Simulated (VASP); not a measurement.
# How PAW data sets and precision settings change a VASP run on CoPtO2

A convergence test on CoPtO2: the PAW data sets and precision settings. The atoms are off their equilibrium sites, so that forces can be compared too. The series runs use r2SCAN. The PAW data sets tried: minimal 64: Co Pt O; recommended 54: Co Pt O; semicore 64: Co_sv Pt_pv O; gw 64: Co_sv_GW Pt_sv_GW O_GW; hard 64: Co Pt O_h; soft 64: Co Pt O_s. The precision settings tried: PREC = Low; PREC = Medium; PREC = Normal; PREC = Single; PREC = Accurate; LREAL = Auto; ADDGRID = .TRUE.; LASPH = .FALSE.. The atoms of the start are displaced at random from the sites of a R-3m cell.

Calculated with VASP 6.6.1; r2SCAN, spin-polarised from a ferromagnetic start (one magnetic atom a cell); plane waves and PAW (Co, Pt, O), in the first sound run; inputs show where later runs differ.

This is a report of a sequence of runs, with most program output left out.

### Step 1. The structure

The structure is triclinic, space group P1 (No. 1). Conventional cell: a = 2.825 Å, b = 2.825 Å, c = 6.159 Å, α = 76.74°, β = 76.74°, γ = 60.00°. Co has 6 O at 1.84 to 1.96 Å nearest. Pt has 2 O at 1.92 to 2.09 Å nearest. Nearest to O lie 3 Co at 1.84 to 1.89 Å and 1 Pt at 2.09 Å. Nearest to O lie 3 Co at 1.91 to 1.96 Å and 1 Pt at 1.92 Å. Farther neighbours and most contacts between anions are not listed.

As a file:

```cif
data_structure
_symmetry_space_group_name_H-M 'P1'
_symmetry_Int_Tables_number 1
_cell_length_a 2.8245
_cell_length_b 2.8245
_cell_length_c 6.1592
_cell_angle_alpha 76.744
_cell_angle_beta 76.744
_cell_angle_gamma 60.000
_cell_volume 41.04
loop_
_atom_site_label
_atom_site_type_symbol
_atom_site_symmetry_multiplicity
_atom_site_Wyckoff_symbol
_atom_site_fract_x
_atom_site_fract_y
_atom_site_fract_z
_atom_site_occupancy
Co1 Co 1 a 0.50312 0.50848 0.50634 1
Pt1 Pt 1 a 0.00179 0.00346 0.01124 1
O1 O 1 a 0.11998 0.11356 0.65933 1
O2 O 1 a 0.90322 0.88448 0.33365 1
```

### Step 2. PAW data sets: minimal 64: Co Pt O

Data sets differ in which electrons are valence and how hard the partial waves are. r2SCAN adds the kinetic-energy density, costs more than a GGA and is run with LASPH.

Contents of INCAR:

```
SYSTEM = CoPtO2
PREC = Accurate
ENCUT = 520
EDIFF = 1E-06
NELM = 100
ISMEAR = -1
SIGMA = 0.05
LREAL = .FALSE.
ALGO = Normal
METAGGA = R2SCAN
LASPH = .TRUE.
NBANDS = 25
ISPIN = 2
MAGMOM = 2 0 0 0
LMAXMIX = 4
LORBIT = 11
LWAVE = .FALSE.
LCHARG = .FALSE.
KPAR = 4
ISIF = 2
```

Contents of POSCAR:

```
CoPtO2
1.0
    1.4122699173      2.4461232507      0.0000000000
   -1.4122699173      2.4461232507      0.0000000000
    0.0000000000     -1.6307488338      5.9393891094
Co Pt O
1 1 2
Direct
    0.4968770000      0.4915190000      0.5063360000
   -0.0017890000     -0.0034570000      0.0112360000
    0.8800190000      0.8864410000      0.6593250000
    0.0967780000      0.1155230000      0.3336470000
```

Contents of KPOINTS:

```
Automatic mesh
0
Gamma
8 8 4
0 0 0
```

PAW data sets: Co, Pt and O (PBE family, release 64).

Launch:

```
$ mpirun -np 4 vasp_std
```

Wall time 4.1 min (4 MPI ranks of Intel Xeon Platinum 8488C (Sapphire Rapids), shared host); peak memory 1.4 GiB.

The moments of the start collapse, so the state is non-magnetic; other starts or orders were not tried. The k-mesh is coarse for a metal. The PAW data sets were made with PBE, which is usual practice but a small mismatch for other functionals. Oxides and halides of Co are often magnetic insulators, and a metal at this level, without U or exact exchange, may be an artefact.

Numbers from this step:

```yaml
scf_cycles: 21
electrons: 31
bands: 25
irreducible_k_points: 132
symmetry_operations: 1
free_energy_toten: -80.7942 eV
energy_at_zero_smearing: -80.7898 eV
fermi_energy: 8.285 eV
pressure: 2.277 GPa
metallic: yes
```

The spin moment in the PAW sphere vanishes on all atoms.

The series starts at -20.1975 eV an atom and 2.28 GPa, after 21 cycles in 4.1 min.

### Step 3. PAW data sets: recommended 54: Co Pt O

INCAR is that of step 2.

POSCAR is that of step 2.

KPOINTS is that of step 2.

The projector-augmented-wave data sets are Co, Pt and O (PBE family, release 54).

Launch:

```
$ mpirun -np 4 vasp_std
```

Run time: 4.5 min. Hardware: 4 MPI ranks; peak memory 1.4 GiB.

With 31 valence electrons the pressure is 2.28 GPa, +0.00 GPa from the first of the series, after 21 cycles in 4.5 min.

### Step 4. PAW data sets: semicore 64: Co sv Pt pv O

This step: r2SCAN, spin-polarised from a ferromagnetic start (one magnetic atom a cell); plane waves and PAW (Co_sv, Pt_pv, O) (VASP 6.6.1).

Changes to INCAR since step 3:

```diff
@@ -11,3 +11,3 @@
 LASPH = .TRUE.
-NBANDS = 25
+NBANDS = 32
 ISPIN = 2
```

POSCAR is that of step 3.

KPOINTS is that of step 3.

The projector-augmented-wave data sets are Co_sv, Pt_pv and O (PBE family, release 64).

Launch:

```
$ mpirun -np 4 vasp_std
```

Run time: 6.6 min. Hardware: 4 MPI ranks; peak memory 1.5 GiB.

With 45 valence electrons the pressure is -0.03 GPa, -2.31 GPa from the first of the series, after 22 cycles in 6.6 min.

### Step 5. PAW data sets: GW 64: Co sv GW Pt sv GW O GW

This step: r2SCAN, spin-polarised from a ferromagnetic start (one magnetic atom a cell); plane waves and PAW (Co_sv_GW, Pt_sv_GW, O_GW) (VASP 6.6.1).

Changes to INCAR since step 4:

```diff
@@ -2,3 +2,3 @@
 PREC = Accurate
-ENCUT = 520
+ENCUT = 540
 EDIFF = 1E-06
@@ -11,3 +11,3 @@
 LASPH = .TRUE.
-NBANDS = 32
+NBANDS = 33
 ISPIN = 2
```

POSCAR is that of step 4.

KPOINTS is that of step 4.

PAW data sets: Co_sv_GW, Pt_sv_GW and O_GW (PBE family, release 64).

Launch:

```
$ mpirun -np 4 vasp_std
```

It took 5.9 min on 4 MPI ranks; peak memory 1.8 GiB.

With 47 valence electrons the pressure is -1.57 GPa, -3.84 GPa from the first of the series, after 21 cycles in 5.9 min.

### Step 6. PAW data sets: hard 64: Co Pt O h

This step: r2SCAN, spin-polarised from a ferromagnetic start (one magnetic atom a cell); plane waves and PAW (Co, Pt, O_h) (VASP 6.6.1).

Changes to INCAR since step 5:

```diff
@@ -2,3 +2,3 @@
 PREC = Accurate
-ENCUT = 540
+ENCUT = 1000
 EDIFF = 1E-06
@@ -11,3 +11,3 @@
 LASPH = .TRUE.
-NBANDS = 33
+NBANDS = 25
 ISPIN = 2
```

POSCAR is that of step 5.

KPOINTS is that of step 5.

PAW data sets: Co, Pt and O_h (PBE family, release 64).

Launch:

```
$ mpirun -np 4 vasp_std
```

The job ended after 10 min (4 MPI ranks; peak memory 2.9 GiB; 40 min of CPU time).

With 31 valence electrons the pressure is 2.36 GPa, +0.08 GPa from the first of the series, after 20 cycles in 10 min.

### Step 7. PAW data sets: soft 64: Co Pt O s

This step: r2SCAN, spin-polarised from a ferromagnetic start (one magnetic atom a cell); plane waves and PAW (Co, Pt, O_s) (VASP 6.6.1).

Changes to INCAR since step 6:

```diff
@@ -2,3 +2,3 @@
 PREC = Accurate
-ENCUT = 1000
+ENCUT = 400
 EDIFF = 1E-06
```

POSCAR is that of step 6.

KPOINTS is that of step 6.

PAW data sets: Co, Pt and O_s (PBE family, release 64).

Launch:

```
$ mpirun -np 4 vasp_std
```

Wall time 2.6 min (4 MPI ranks); peak memory 1 GiB.

With 31 valence electrons the pressure is 1.56 GPa, -0.71 GPa from the first of the series, after 22 cycles in 2.6 min.

### Step 8. The PAW data sets series as a table

This step: convergence of r2SCAN results with the datasets; plane waves and PAW (VASP 6.6.1).

No new run; the numbers come from the runs before.

Differences are taken from the run with minimal 64: Co Pt O. Results of the series, by row:

```csv
setting,status,pressure (GPa),largest force difference (meV/Å),moment (μB),SCF cycles,wall time (s)
"minimal 64: Co Pt O, 520 eV",converged,2.277,0,0,21,247.1
"recommended 54: Co Pt O, 520 eV",converged,2.277,0,0,21,268.1
"semicore 64: Co_sv Pt_pv O, 520 eV",converged,-0.0314,81.68,0,22,395.1
"gw 64: Co_sv_GW Pt_sv_GW O_GW, 540 eV",converged,-1.568,79.6,-4.00e-4,21,352.1
"hard 64: Co Pt O_h, 1000 eV",converged,2.355,24.99,2.00e-4,20,601.1
"soft 64: Co Pt O_s, 400 eV",converged,1.565,20.06,0,22,155
```

### Step 9. Precision settings: PREC = Low

This step: r2SCAN, spin-polarised from a ferromagnetic start (one magnetic atom a cell); plane waves and PAW (Co, Pt, O) (VASP 6.6.1).

PREC sets the FFT grids, and LREAL, ADDGRID and LASPH trade speed for accuracy.

Changes to INCAR since step 7:

```diff
@@ -1,4 +1,4 @@
 SYSTEM = CoPtO2
-PREC = Accurate
-ENCUT = 400
+PREC = Low
+ENCUT = 520
 EDIFF = 1E-06
```

POSCAR is that of step 7.

KPOINTS is that of step 7.

The projector-augmented-wave data sets are Co, Pt and O (PBE family, release 64).

Launch:

```
$ mpirun -np 4 vasp_std
```

It took 94 s on 4 MPI ranks; peak memory 1.1 GiB; 6.2 min of CPU time.

Numbers from this step:

```
SCF cycles              : 21
free energy (TOTEN)     : -80.7995 eV
energy at zero smearing : -80.7952 eV
Fermi energy            : 8.286 eV
pressure                : 2.192 GPa
```

The series starts at -20.1988 eV an atom and 2.19 GPa, after 21 cycles in 94 s.

### Step 10. Precision settings: PREC = Medium

Changes to INCAR since step 9:

```diff
@@ -1,3 +1,3 @@
 SYSTEM = CoPtO2
-PREC = Low
+PREC = Medium
 ENCUT = 520
```

POSCAR is that of step 9.

KPOINTS is that of step 9.

Launch:

```
$ mpirun -np 4 vasp_std
```

The job ended after 90 s (4 MPI ranks; peak memory 1.2 GiB).

Against the first of the series the energy moves by +1.42 meV an atom and the pressure by +0.07 GPa, after 21 cycles in 90 s.

### Step 11. Precision settings: PREC = Normal

Changes to INCAR since step 10:

```diff
@@ -1,3 +1,3 @@
 SYSTEM = CoPtO2
-PREC = Medium
+PREC = Normal
 ENCUT = 520
```

POSCAR is that of step 10.

KPOINTS is that of step 10.

Launch:

```
$ mpirun -np 4 vasp_std
```

Run time: 87 s. Hardware: 4 MPI ranks; peak memory 1.2 GiB.

Against the first of the series the energy moves by +1.39 meV an atom and the pressure by +0.07 GPa, after 21 cycles in 87 s.

### Step 12. Precision settings: PREC = Single

Changes to INCAR since step 11:

```diff
@@ -1,3 +1,3 @@
 SYSTEM = CoPtO2
-PREC = Normal
+PREC = Single
 ENCUT = 520
```

POSCAR is that of step 11.

KPOINTS is that of step 11.

Launch:

```
$ mpirun -np 4 vasp_std
```

Run time: 3.2 min. Hardware: 4 MPI ranks; peak memory 1.1 GiB.

Against the first of the series the energy moves by +1.36 meV an atom and the pressure by +0.05 GPa, after 21 cycles in 3.2 min.

### Step 13. Precision settings: PREC = Accurate

Changes to INCAR since step 12:

```diff
@@ -1,3 +1,3 @@
 SYSTEM = CoPtO2
-PREC = Single
+PREC = Accurate
 ENCUT = 520
```

POSCAR is that of step 12.

KPOINTS is that of step 12.

Launch:

```
$ mpirun -np 4 vasp_std
```

Wall time 3.3 min (4 MPI ranks); peak memory 1.4 GiB; 13 min of CPU time.

Against the first of the series the energy moves by +1.33 meV an atom and the pressure by +0.08 GPa, after 21 cycles in 3.3 min.

### Step 14. Precision settings: LREAL = Auto

Changes to INCAR since step 13:

```diff
@@ -7,3 +7,3 @@
 SIGMA = 0.05
-LREAL = .FALSE.
+LREAL = Auto
 ALGO = Normal
```

POSCAR is that of step 13.

KPOINTS is that of step 13.

Launch:

```
$ mpirun -np 4 vasp_std
```

Run time: 4.4 min. Hardware: 4 MPI ranks; peak memory 1.2 GiB.

Against PREC = Accurate, on which this run builds, the energy moves by -0.38 meV an atom while the pressure stays within 0.01 GPa, after 21 cycles in 4.4 min.

### Step 15. Precision settings: ADDGRID on

Changes to INCAR since step 14:

```diff
@@ -7,3 +7,3 @@
 SIGMA = 0.05
-LREAL = Auto
+LREAL = .FALSE.
 ALGO = Normal
@@ -20 +20,2 @@
 ISIF = 2
+ADDGRID = .TRUE.
```

POSCAR is that of step 14.

KPOINTS is that of step 14.

Launch:

```
$ mpirun -np 4 vasp_std
```

Elapsed: 3.7 min, on 4 MPI ranks; peak memory 1.8 GiB; 15 min of CPU time.

Against PREC = Accurate, on which this run builds, the energy stays within 0.01 meV an atom and the pressure within 0.01 GPa, after 21 cycles in 3.7 min.

### Step 16. Precision settings: LASPH off

Changes to INCAR since step 15:

```diff
@@ -10,3 +10,3 @@
 METAGGA = R2SCAN
-LASPH = .TRUE.
+LASPH = .FALSE.
 NBANDS = 25
@@ -20,2 +20 @@
 ISIF = 2
-ADDGRID = .TRUE.
```

POSCAR is that of step 15.

KPOINTS is that of step 15.

Launch:

```
$ mpirun -np 4 vasp_std
```

Run time: 3.1 min. Hardware: 4 MPI ranks; peak memory 1.4 GiB; 12 min of CPU time.

Against PREC = Accurate, on which this run builds, the energy moves by +290.11 meV an atom and the pressure by -0.20 GPa, after 19 cycles in 3.1 min.

### Step 17. The precision settings series as a table

This step: convergence of r2SCAN results with the precision; plane waves and PAW (VASP 6.6.1).

Derived from the runs above.

Differences are taken from the run with PREC = Normal. Results of the series, by row:

```csv
setting,status,energy less the reference (meV/atom),pressure (GPa),largest force difference (meV/Å),moment (μB),SCF cycles,wall time (s)
PREC = Low,converged,-1.386,2.192,52.09,0,21,94
PREC = Medium,converged,0.03163,2.26,11.21,0,21,90
PREC = Normal,converged,0,2.259,0,0,21,87
PREC = Single,converged,-0.02216,2.244,20.15,0,21,191
PREC = Accurate,converged,-0.05525,2.277,3.859,0,21,198
LREAL = Auto,converged,-0.4357,2.279,2.364,0,21,266
ADDGRID = .TRUE.,converged,-0.05543,2.276,3.831,0,21,221
LASPH = .FALSE.,converged,290.1,2.075,378.8,3.00e-4,19,187
```

### Step 18. Outcome

- spread of the pressure over the PAW data sets: 3.92 GPa
- spread of the pressure over the precision settings: 0.203 GPa
- spread of the energy over the precision settings: 291 meV/atom

The choice of data set moves the pressure between -1.57 GPa (gw 64: Co_sv_GW Pt_sv_GW O_GW) and 2.36 GPa (hard 64: Co Pt O_h); the cutoffs differ too (1000, 400, 520 and 540 eV). Among the precision settings, LASPH = .FALSE. moves the energy most against PREC = Accurate (+290.1 meV an atom), and LASPH = .FALSE. the pressure (-0.20 GPa). The fastest converged run is PREC = Normal, at 87 s against 3.3 min; on a shared host such times are rough. LREAL = Auto is slower here: projection in real space pays only in large cells. Data sets differ in their zero of energy, so energies are not compared.

[Lines on the potential files, build, host, timing and source positions are cut from VASP's logs without a mark.]

[Logs are printed without paths, hosts, clocks, repeated set-up lines and the standing remarks that a program may print on its own settings, such as how far it seeks lower states.]

[Hosts, paths, dates, database ids (printed as entryN), source tags and the programs' standing remarks are cut or masked in the printed files.]

[A measured line is paired with the nearest computed mode of its activity, which favours agreement.]

[In band tables of VASP the shares of atoms and orbitals are scaled to a sum of 1 inside the atoms' spheres.]
